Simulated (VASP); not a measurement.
# CuSi31 (a cell with a defect) in VASP: notebook

Runs on CuSi31 (a cell with a defect). Level: PBE. Tasks: single point.

Everything below comes from runs of VASP 6.6.1. Logs are shortened: lines on timing, memory, paths and dates and some standing lists are left out, and cuts for length are marked.

### Step 1. The cell of the first run

The cell holds a defect, 32 atoms: a = 9.474 Å, b = 9.474 Å, c = 9.474 Å, α = 109.47°, β = 109.47°, γ = 109.47°.

### Step 2. Single point, PBE, collinear spin

INCAR

```
  PREC = Accurate
  ENCUT = 520
  EDIFF = 1E-6
  ISMEAR = -1
  SIGMA = 0.01
  LREAL = Auto
  LASPH = T
  NELM = 200
  ALGO = Normal
  ISIF = 2
  LWAVE = F
  LCHARG = T
  ISPIN = 2
  MAGMOM = 0.02 0.02 0.01 0.01 0.03 0.02 0.08 0.02 0.03 0.11 0.09 0.03 0.02 0.03 0.01 0.11 0.02 0.02 0.02 0.02 0.02 0.02 0.01 0.02 0.04 0.02 0.02 0.02 0.02 0.01 0.02 0.15
  LORBIT = 11
  NUPDOWN = 2.0
  LMAXMIX = 4
  GGA = PE
  LELF = T
  LVHAR = T
  NBANDS = 94
  NELECT = 134.0
  GGA_COMPAT = F
```

KPOINTS

```
regular mesh
0
Gamma
  1 1 1
```

POSCAR

```
CuSi31
1.0
   -5.4697269702      5.4697269702      5.4697269702
    5.4697269702     -5.4697269702      5.4697269702
    5.4697269702      5.4697269702     -5.4697269702
Si Cu
31 1
Direct
   -0.0012427539     -0.0002451929      0.2484702010
   -0.0015766274      0.2497562066     -0.0015421982
    0.0009526344      0.5013190863      0.7492394461
    0.0010043612      0.7507910319      0.5004344479
    0.2536733236      0.0045212788      0.0035106611
    0.2503212403      0.2503896339      0.7505163910
    0.2435622265      0.4930329327      0.4908242595
    0.2498781153      0.7517262217      0.2490583118
    0.5001411476     -0.0029587548      0.7494956576
    0.4982985925      0.2503569025      0.5059191418
    0.4980232070      0.5078332984      0.2501006182
    0.5002600874      0.7506955671     -0.0040259965
    0.7495972896      0.0016654734      0.4994801246
    0.7464458475      0.2510038274      0.2500741087
    0.7491313486      0.5003920125      0.0003094681
    0.7562113130      0.7508244695      0.7487696730
   -0.0001569722      0.0006820395      0.4995574504
   -0.0063254321      0.2459907545      0.2447822409
   -0.0000789145      0.5007644956     -0.0003755750
    0.0065991083      0.7534205743      0.7522988373
    0.2497035542      0.0033330592      0.2509014041
    0.2496276963      0.2521376584      0.0027943726
    0.2525566206      0.4992132546      0.7476317050
    0.2519946413      0.7491444808      0.4979252323
    0.5000838651      0.0008257738     -0.0003400891
    0.4999265655      0.2483822097      0.7539231067
    0.4998688726      0.7554416087      0.2478948854
    0.7487786563     -0.0017762894      0.7470394287
    0.7493903348      0.2538714981      0.5011050442
    0.7492539114      0.5022402629      0.2536169053
    0.7486607488      0.7480577584     -0.0034362964
    0.5024588230      0.5011463623      0.5013594099
```

Potentials or basis: VASP PAW PBE potentials, release 64 (Si, Cu).

Started as:

```
> cat potpaw_PBE.64/Si/POTCAR potpaw_PBE.64/Cu/POTCAR > POTCAR
> mpirun -np 1 vasp_gam > vasp.out
```

OUTCAR:

```text
PREC = Accurate
   ENCUT = 520
   EDIFF = 1E-6
   ISMEAR = -1
   LREAL = Auto
   LASPH = T
   NELM = 200
   ISIF = 2
   ISPIN = 2
   LORBIT = 11
   NUPDOWN = 2.0
   GGA = PE
   NELECT = 134.0

 ion  position               nearest neighbor table
   1  0.999  1.000  0.248-  21 2.36  18 2.36  17 2.37  31 2.38
   2  0.998  0.250  0.998-  22 2.36  18 2.36  19 2.37  28 2.38
   3  0.001  0.501  0.749-  29 2.36  20 2.36  19 2.38  23 2.40
   4  0.001  0.751  0.500-  30 2.36  20 2.36  17 2.37  24 2.39
   5  0.254  0.005  0.004-  25 2.36  21 2.36  22 2.36  20 2.37
   6  0.250  0.250  0.751-  23 2.36  26 2.36  17 2.37  22 2.39
[... 24 lines left out ...]
  31  0.749  0.748  0.997-  15 2.36  12 2.36   1 2.38  16 2.38
  32  0.502  0.501  0.501-  16 2.37  10 2.38  11 2.39   7 2.40

  LATTYP: Found a body centered cubic cell.
 ALAT       =    10.9394539404

  Lattice vectors:

 A1 = (  -5.4697269702,   5.4697269702,   5.4697269702)
 A2 = (   5.4697269702,  -5.4697269702,   5.4697269702)
 A3 = (   5.4697269702,   5.4697269702,  -5.4697269702)

Analysis of symmetry for initial positions (statically):
=====================================================================
 Subroutine PRICEL returns:
 Original cell was already a primitive cell.

 Routine SETGRP: Setting up the symmetry group for a
 body centered cubic supercell.

 Subroutine GETGRP returns: Found  1 space group operations
 (whereof  1 operations were pure point group operations)
 out of a pool of 48 trial point group operations.

The static configuration has the point symmetry C_1 .

Analysis of symmetry for dynamics (positions and initial velocities):
=====================================================================
 Subroutine PRICEL returns:
 Original cell was already a primitive cell.

 Routine SETGRP: Setting up the symmetry group for a
 body centered cubic supercell.

 Subroutine GETGRP returns: Found  1 space group operations
 (whereof  1 operations were pure point group operations)
 out of a pool of 48 trial point group operations.

The dynamic configuration has the point symmetry C_1 .

Analysis of structural, dynamic, and magnetic symmetry:
=====================================================================
 Subroutine PRICEL returns:
 Original cell was already a primitive cell.

 Routine SETGRP: Setting up the symmetry group for a
 body centered cubic supercell.

 Subroutine GETGRP returns: Found  1 space group operations
 (whereof  1 operations were pure point group operations)
 out of a pool of 48 trial point group operations.

The overall configuration has the point symmetry C_1 .

 Subroutine INISYM returns: Found  1 space group operations
 (whereof  1 operations are pure point group operations),
 and found     1 'primitive' translations

----------------------------------------------------------------------------------------

                                     Primitive cell

  volume of cell :     654.5713

  direct lattice vectors                    reciprocal lattice vectors
    -5.469726970  5.469726970  5.469726970     0.000000000  0.091412241  0.091412241
     5.469726970 -5.469726970  5.469726970     0.091412241  0.000000000  0.091412241
     5.469726970  5.469726970 -5.469726970     0.091412241  0.091412241  0.000000000

  length of vectors
     9.473845016  9.473845016  9.473845016     0.129276431  0.129276431  0.129276431

  position of ions in fractional coordinates (direct lattice)
     0.998757246  0.999754807  0.248470201
     0.998423373  0.249756207  0.998457802
     0.000952634  0.501319086  0.749239446
     0.001004361  0.750791032  0.500434448
     0.253673324  0.004521279  0.003510661
     0.250321240  0.250389634  0.750516391
[... 24 lines left out ...]
     0.748660749  0.748057758  0.996563704
     0.502458823  0.501146362  0.501359410

  ion indices of the primitive-cell ions
   primitive index   ion index
                 1           1
                 2           2
                 3           3
                 4           4
                 5           5
                 6           6
[... 24 lines left out ...]
                31          31
                32          32

----------------------------------------------------------------------------------------

 KPOINTS: regular mesh

Automatic generation of k-mesh.
 Grid dimensions read from file:
 generate k-points for:    1    1    1

 Generating k-lattice:

  Cartesian coordinates                     Fractional coordinates (reciprocal lattice)
     0.000000000  0.091412241  0.091412241     1.000000000  0.000000000  0.000000000
     0.091412241  0.000000000  0.091412241     0.000000000  1.000000000  0.000000000
     0.091412241  0.091412241  0.000000000     0.000000000  0.000000000  1.000000000

  Length of vectors
     0.129276431  0.129276431  0.129276431

  Shift w.r.t. Gamma in fractional coordinates (k-lattice)
     0.000000000  0.000000000  0.000000000

 Subroutine IBZKPT returns following result:
 ===========================================

 Found      1 irreducible k-points:

 Following reciprocal coordinates:
            Coordinates               Weight
  0.000000  0.000000  0.000000      1.000000
   k-points           NKPTS =      1   k-points in BZ     NKDIM =      1   number of bands    NBANDS=     94
   number of dos      NEDOS =    301   number of ions     NIONS =     32
   total plane-waves  NPLWV = 343000
   dimension x,y,z NGX =    70 NGY =   70 NGZ =   70
   dimension x,y,z NGXF=   140 NGYF=  140 NGZF=  140
   ions per type =              31   1
   NGX,Y,Z   is equivalent  to a cutoff of  12.28, 12.28, 12.28 a.u.
   NGXF,Y,Z  is equivalent  to a cutoff of  24.57, 24.57, 24.57 a.u.
 SYSTEM =  unknown system
   PREC   = accura    normal or accurate (medium, high low for compatibility)
   ISTART =      0    job   : 0-new  1-cont  2-samecut
   ICHARG =      2    charge: 1-file 2-atom 10-const
   ISPIN  =      2    spin polarized calculation?
   LNONCOLLINEAR =      F non collinear calculations
   LSORBIT =      F    spin-orbit coupling
   LASPH  =      T    aspherical Exc in radial PAW
   ENCUT  =  520.0 eV  38.22 Ry    6.18 a.u.  17.62 17.62 17.62*2*pi/ulx,y,z
   NELM   =    200;   NELMIN=  2; NELMDL= -5     # of ELM steps
   EDIFF  = 0.1E-05   stopping-criterion for ELM
   LREAL  =      T    real-space projection
   EDIFFG = 0.1E-04   stopping-criterion for IOM
   NSW    =      0    number of steps for IOM
   IBRION =     -1    ionic relax: 0-MD 1-quasi-New 2-CG
   NFREE  =      0    steps in history (QN), initial steepest desc. (CG)
   ISIF   =      2    stress and relaxation
   ISYM   =      2    0-nonsym 1-usesym 2-fastsym
   POTIM  = 0.5000    time-step for ionic-motion
   TEBEG  =    0.0;   TEEND  =   0.0 temperature during run
   PSTRESS=    0.0 pullay stress
   NELECT =     134.0000    total number of electrons
   NUPDOWN=       2.0000    fix difference up-down
   EMIN   =  10.00;   EMAX   =-10.00  energy-range for DOS
   EFERMI =   0.00;   METHOD = LEGACY
   ISMEAR =    -1;   SIGMA  =   0.01  broadening in eV -4-tet -1-fermi 0-gaus
   EFERMI_NEDOS =   21; number of points for ismear=-14 and -15
   IALGO  =     38    algorithm
   IMIX   =      4    mixing-type and parameters
     AMIX     =   0.40;   BMIX     =  1.00
     AMIX_MAG =   1.60;   BMIX_MAG =  1.00
  volume/ion in A,a.u.               =      20.46       138.04
  Fermi-wavevector in a.u.,A,eV,Ry     =   0.964845  1.823292 12.666010  0.930925
  Thomas-Fermi vector in A             =   2.094511
   LORBIT       =     11    0 simple, 1 ext, 2 COOP (PROOUT), +10 PAW based schemes
   GGA     = PE    functional components
   LHFCALC =     F    Hartree Fock is set to
   AEXX    =    0.0000 exact exchange contribution
   IVDW    =     0    specifies the selected vdW correction
   LEPSILON=     F    determine dielectric tensor
   LRPA    =     F    only Hartree local field effects (RPA)
 spin polarized calculation
  energy-cutoff  :      520.00
  volume of cell :      654.57
 maximum number of plane-waves:      8775
 NGX is ok and might be reduce to    70
   NGX = 35   NGY = 35   NGZ = 35

 number of electron     134.0000006 magnetization       1.9999911

 Free energy of the ion-electron system (eV)
  ---------------------------------------------------
  ext. energy  EPLUGINS =         0.00000000
  ---------------------------------------------------
  free energy    TOTEN  =      -172.24317094 eV

  energy without entropy =     -172.24312506  energy(sigma->0) =     -172.24314800

 E-fermi :   5.3073     XC(G=0):  -9.2915

 val. band max:        5.9927008889   @ k =   0.0000   0.0000   0.0000
 cond. band min:       6.1654729242   @ k =   0.0000   0.0000   0.0000
 fundamental gap:      0.1727720353
 Fermi energy:         6.0819869035

 spin component 1

 k-point     1 :       0.0000    0.0000    0.0000
  band No.  band energies     occupation
      1      -6.2387      1.00000
      2      -4.3454      1.00000
      3      -4.3305      1.00000
      4      -4.3244      1.00000
      5      -4.3226      1.00000
      6      -4.3146      1.00000
[... 71 lines left out ...]
     78       7.9560      0.00000
     79       7.9702      0.00000
 Fermi energy:         5.3073475333

 spin component 2

 k-point     1 :       0.0000    0.0000    0.0000
  band No.  band energies     occupation
      1      -6.1891      1.00000
      2      -4.2943      1.00000
      3      -4.2846      1.00000
      4      -4.2842      1.00000
      5      -4.2797      1.00000
      6      -4.2772      1.00000
[... 71 lines left out ...]
     78       7.9967      0.00000
     79       8.0125      0.00000
 [bands above 79 left out]

------------------------ aborting loop because EDIFF is reached ----------------------------------------

  FORCE on cell =-STRESS in cart. coord.  units (eV):
  Direction    XX          YY          ZZ          XY          YZ          ZX
  --------------------------------------------------------------------------------------
  -------------------------------------------------------------------------------------
  Total      -12.2286928     -6.3093693     -6.4500815      0.3127228     -0.0130821      1.1413358
  in kB      -29.9318582    -15.4432817    -15.7876995      0.7654435     -0.0320207      2.7936184
  external PRESSURE =     -20.3876131 kB  Pullay stress =       0.0000000 kB

 VOLUME and BASIS-vectors are now :
 -----------------------------------------------------------------------------
  energy-cutoff  :      520.00
  volume of cell :      654.57
      direct lattice vectors                 reciprocal lattice vectors
    -5.469726970  5.469726970  5.469726970     0.000000000  0.091412241  0.091412241
     5.469726970 -5.469726970  5.469726970     0.091412241  0.000000000  0.091412241
     5.469726970  5.469726970 -5.469726970     0.091412241  0.091412241  0.000000000

 POSITION                                       TOTAL-FORCE (eV/Angst)
 -----------------------------------------------------------------------------------
      1.36452      1.35361      9.57225         0.037212     -0.022858      0.056932
      1.36629      9.55630      1.36591         0.042253      0.055713     -0.004271
      6.83500      1.36127     -1.35085         0.024610     -0.091641     -0.002916
      6.83837     -1.36389      1.37488         0.023184     -0.023239     -0.084799
     -1.34359      1.38200      1.39305         0.109951      0.000027      0.025821
      4.10549      4.10475     -1.36637        -0.022611     -0.019830      0.074878
[... 24 lines left out ...]
      5.44763      5.45423      2.73571        -0.094382     -0.018678     -0.001484
      2.73512      2.74948      2.74715        -0.003199     -0.034180     -0.016540
 -----------------------------------------------------------------------------------
    total drift:                                0.001785     -0.004791     -0.001222

  FREE ENERGIE OF THE ION-ELECTRON SYSTEM (eV)
  ---------------------------------------------------
  free  energy   TOTEN  =      -172.2431709396 eV

  energy  without entropy=     -172.2431250646  energy(sigma->0) =     -172.24314800

 total charge

# of ion       s       p       d       tot
------------------------------------------
    1        0.740   0.933   0.000   1.673
    2        0.740   0.935   0.000   1.674
    3        0.741   0.928   0.000   1.669
    4        0.740   0.930   0.000   1.670
    5        0.738   0.940   0.000   1.679
    6        0.740   0.931   0.000   1.672
[... 24 lines left out ...]
   31        0.742   0.927   0.000   1.668
   32        0.496   0.387   9.096   9.979
--------------------------------------------------
tot         23.525  29.106   9.096  61.727

 magnetization (x)

# of ion       s       p       d       tot
------------------------------------------
    1        0.001   0.014   0.000   0.015
    2        0.001   0.015   0.000   0.016
    3        0.000   0.010   0.000   0.010
    4        0.001   0.011   0.000   0.012
    5        0.001   0.023   0.000   0.024
    6        0.001   0.012   0.000   0.013
[... 24 lines left out ...]
   31       -0.000   0.012   0.000   0.012
   32       -0.001   0.103   0.073   0.175
--------------------------------------------------
tot          0.038   0.810   0.073   0.921
```

It took 13 min on 1 thread of Intel Xeon 8259CL, shared host; peak memory 0.93 GiB.

What came out:

| Item | Value |
| --- | --- |
| Free energy | -172.2432 eV |
| Largest force | 0.344 eV/Å |
| Net moment | 2.00 μB per cell |
| Site moments | Si +0.01, +0.02, +0.07, +0.09, +0.08, +0.10, +0.03 (each value once); Cu +0.17 μB |
| Valence electrons inside the program's atomic spheres | Si 1.67, 1.68, 1.64, 1.65, 1.69 (each value once); Cu 9.98 |

Forces in eV/Å, atoms in the order of the input:
```
Si   0.037 -0.023  0.057
Si   0.042  0.056 -0.004
Si   0.025 -0.092 -0.003
Si   0.023 -0.023 -0.085
Si   0.110  0.000  0.026
Si  -0.023 -0.020  0.075
Si  -0.167  0.195  0.195
Si  -0.034  0.058 -0.013
Si  -0.097 -0.001 -0.036
Si   0.206 -0.186  0.204
Si   0.181  0.201 -0.189
Si  -0.101 -0.039  0.007
Si  -0.030 -0.029 -0.074
Si   0.105 -0.037 -0.018
Si  -0.022 -0.090 -0.010
Si  -0.198 -0.172 -0.190
Si  -0.002  0.030  0.012
Si   0.050  0.030  0.019
Si  -0.002  0.020  0.010
Si   0.011  0.005 -0.013
Si   0.087  0.025  0.033
Si   0.082  0.043  0.030
Si  -0.090 -0.010  0.035
Si  -0.092  0.048 -0.021
Si  -0.003  0.032  0.007
Si  -0.026  0.003  0.019
Si  -0.047  0.026 -0.007
Si  -0.095  0.015 -0.029
Si   0.083 -0.013  0.006
Si   0.086  0.000 -0.025
Si  -0.094 -0.019 -0.001
Cu  -0.003 -0.034 -0.017
```

Caveat: the k points lie up to 0.81 Å⁻¹ apart; the cell carries a net charge on a neutralising background, which shifts energy and pressure; the cell is charged against a uniform background, so pressure and absolute levels hang on convention; the total moment is fixed, so each spin has its own Fermi level.

### Step 3. Single point, PBE, collinear spin

INCAR

```
  PREC = Accurate
  ENCUT = 520
  EDIFF = 1E-6
  ISMEAR = 0
  SIGMA = 0.01
  LREAL = Auto
  LASPH = True
  NELM = 200
  ALGO = Normal
  ISIF = 2
  LWAVE = False
  LCHARG = False
  ISPIN = 2
  MAGMOM = 0.01 0.01 0.01 0.01 0 0.01 0.04 0.01 0 0.05 0.04 0 0.01 0 0.01 0.05 0.01 0 0.01 0 0.01 0.01 0.01 0.01 0 0 0 0.01 0.01 0.01 0.01 0.12
  LORBIT = 11
  NUPDOWN = 1.0
  LMAXMIX = 4
  GGA = PE
  NBANDS = 94
  NELECT = 137.0
  GGA_COMPAT = False
```

KPOINTS

```
Automatic mesh
0
Gamma
  1 1 1
  0.25 0.25 0.25
```

POSCAR

```
CuSi31
1.0
   -5.4697269700      5.4697269700      5.4697269700
    5.4697269700     -5.4697269700      5.4697269700
    5.4697269700      5.4697269700     -5.4697269700
Si Cu
31 1
Direct
    0.0000406867     -0.0001574753      0.2493342170
    0.0003976836      0.2491450667      0.0004145408
    0.0017679201      0.5007609935      0.7503104076
    0.0018561053      0.7498851710      0.5009340511
    0.2551944728      0.0051366341      0.0054524355
    0.2516957637      0.2501743918      0.7514034369
    0.2534410185      0.4910667241      0.4921316813
    0.2520453623      0.7510291294      0.2506676682
    0.5010140662     -0.0050262304      0.7493832964
    0.5010385195      0.2615892431      0.5093804242
    0.5013910874      0.5088396505      0.2615349895
    0.5009193739      0.7493069917     -0.0048296918
    0.7499972683      0.0002037672      0.4996680949
    0.7467224110      0.2509350095      0.2511349035
    0.7502673718      0.4994036082      0.0005555204
    0.7485124070      0.7385146703      0.7391870933
    0.0009138141      0.0001084788      0.5003712479
   -0.0043793035      0.2502160574      0.2505727625
    0.0010033582      0.5000874754      0.0004162643
    0.0063712179      0.7554933343      0.7557388015
    0.2559613519      0.0056019496      0.2573518032
    0.2560934515      0.2570078636      0.0058795767
    0.2493126256      0.4980168446      0.7436149892
    0.2496192600      0.7429389373      0.4984624407
    0.5009600562      0.0001618674      0.0002688342
    0.5010123748      0.2447419271      0.7504276634
    0.5010292286      0.7498152123      0.2446560664
    0.7524346445     -0.0055585826      0.7498171840
    0.7460206470      0.2507344049      0.5023214451
    0.7461703395      0.5020778837      0.2506717982
    0.7523658051      0.7494718606     -0.0050999838
    0.5007750408      0.5002428016      0.4999517543
```

Potentials or basis: VASP PAW PBE potentials, release 64 (Si, Cu).

Started as:

```
> cat potpaw_PBE.64/Si/POTCAR potpaw_PBE.64/Cu/POTCAR > POTCAR
> mpirun -np 1 vasp_std > vasp.out
```

Wall time 12 min (1 thread of Intel Xeon 8259CL, shared host); peak memory 0.95 GiB.

Results (log left out):

```
Free energy                                           : -155.7184 eV
Largest force                                         : 0.044 eV/Å
Net moment                                            : 1.00 μB per cell
Site moments                                          : Si +0.01, +0.00, +0.04, -0.00 (each value once); Cu +0.13 μB
Valence electrons inside the program's atomic spheres : Si 1.69, 1.70, 1.71 (each value once); Cu 10.15
```

Forces on the atoms (eV/Å):
```
Si   0.000  0.000  0.005
Si  -0.005 -0.012 -0.006
Si  -0.003 -0.005  0.001
Si   0.000  0.002  0.000
Si  -0.004 -0.001 -0.001
Si   0.000  0.003  0.004
Si   0.017 -0.037 -0.009
Si   0.004 -0.007 -0.003
Si   0.007  0.003 -0.002
Si  -0.028  0.017 -0.015
Si  -0.026 -0.032  0.015
Si  -0.001  0.004 -0.003
Si  -0.005 -0.001  0.003
Si   0.001  0.001  0.004
Si   0.002 -0.007  0.003
Si   0.028  0.014  0.023
Si  -0.005  0.001 -0.001
Si   0.004  0.005 -0.003
Si  -0.003  0.006  0.003
Si   0.006  0.003  0.000
Si   0.004  0.005 -0.001
Si   0.004  0.003  0.005
Si   0.004  0.005  0.001
Si   0.002 -0.001 -0.004
Si  -0.003  0.001 -0.001
Si  -0.008 -0.005 -0.004
Si   0.002  0.002  0.000
Si   0.004  0.009  0.002
Si   0.001  0.002 -0.009
Si   0.001  0.006 -0.004
Si   0.000  0.002  0.005
Cu   0.002  0.011 -0.009
```

Caveat: the k points lie up to 0.81 Å⁻¹ apart; the cell carries a net charge on a neutralising background, which shifts energy and pressure; the cell is charged against a uniform background, so pressure and absolute levels hang on convention; the total moment is fixed, so each spin has its own Fermi level.

(Continued in part 2 of 2.)
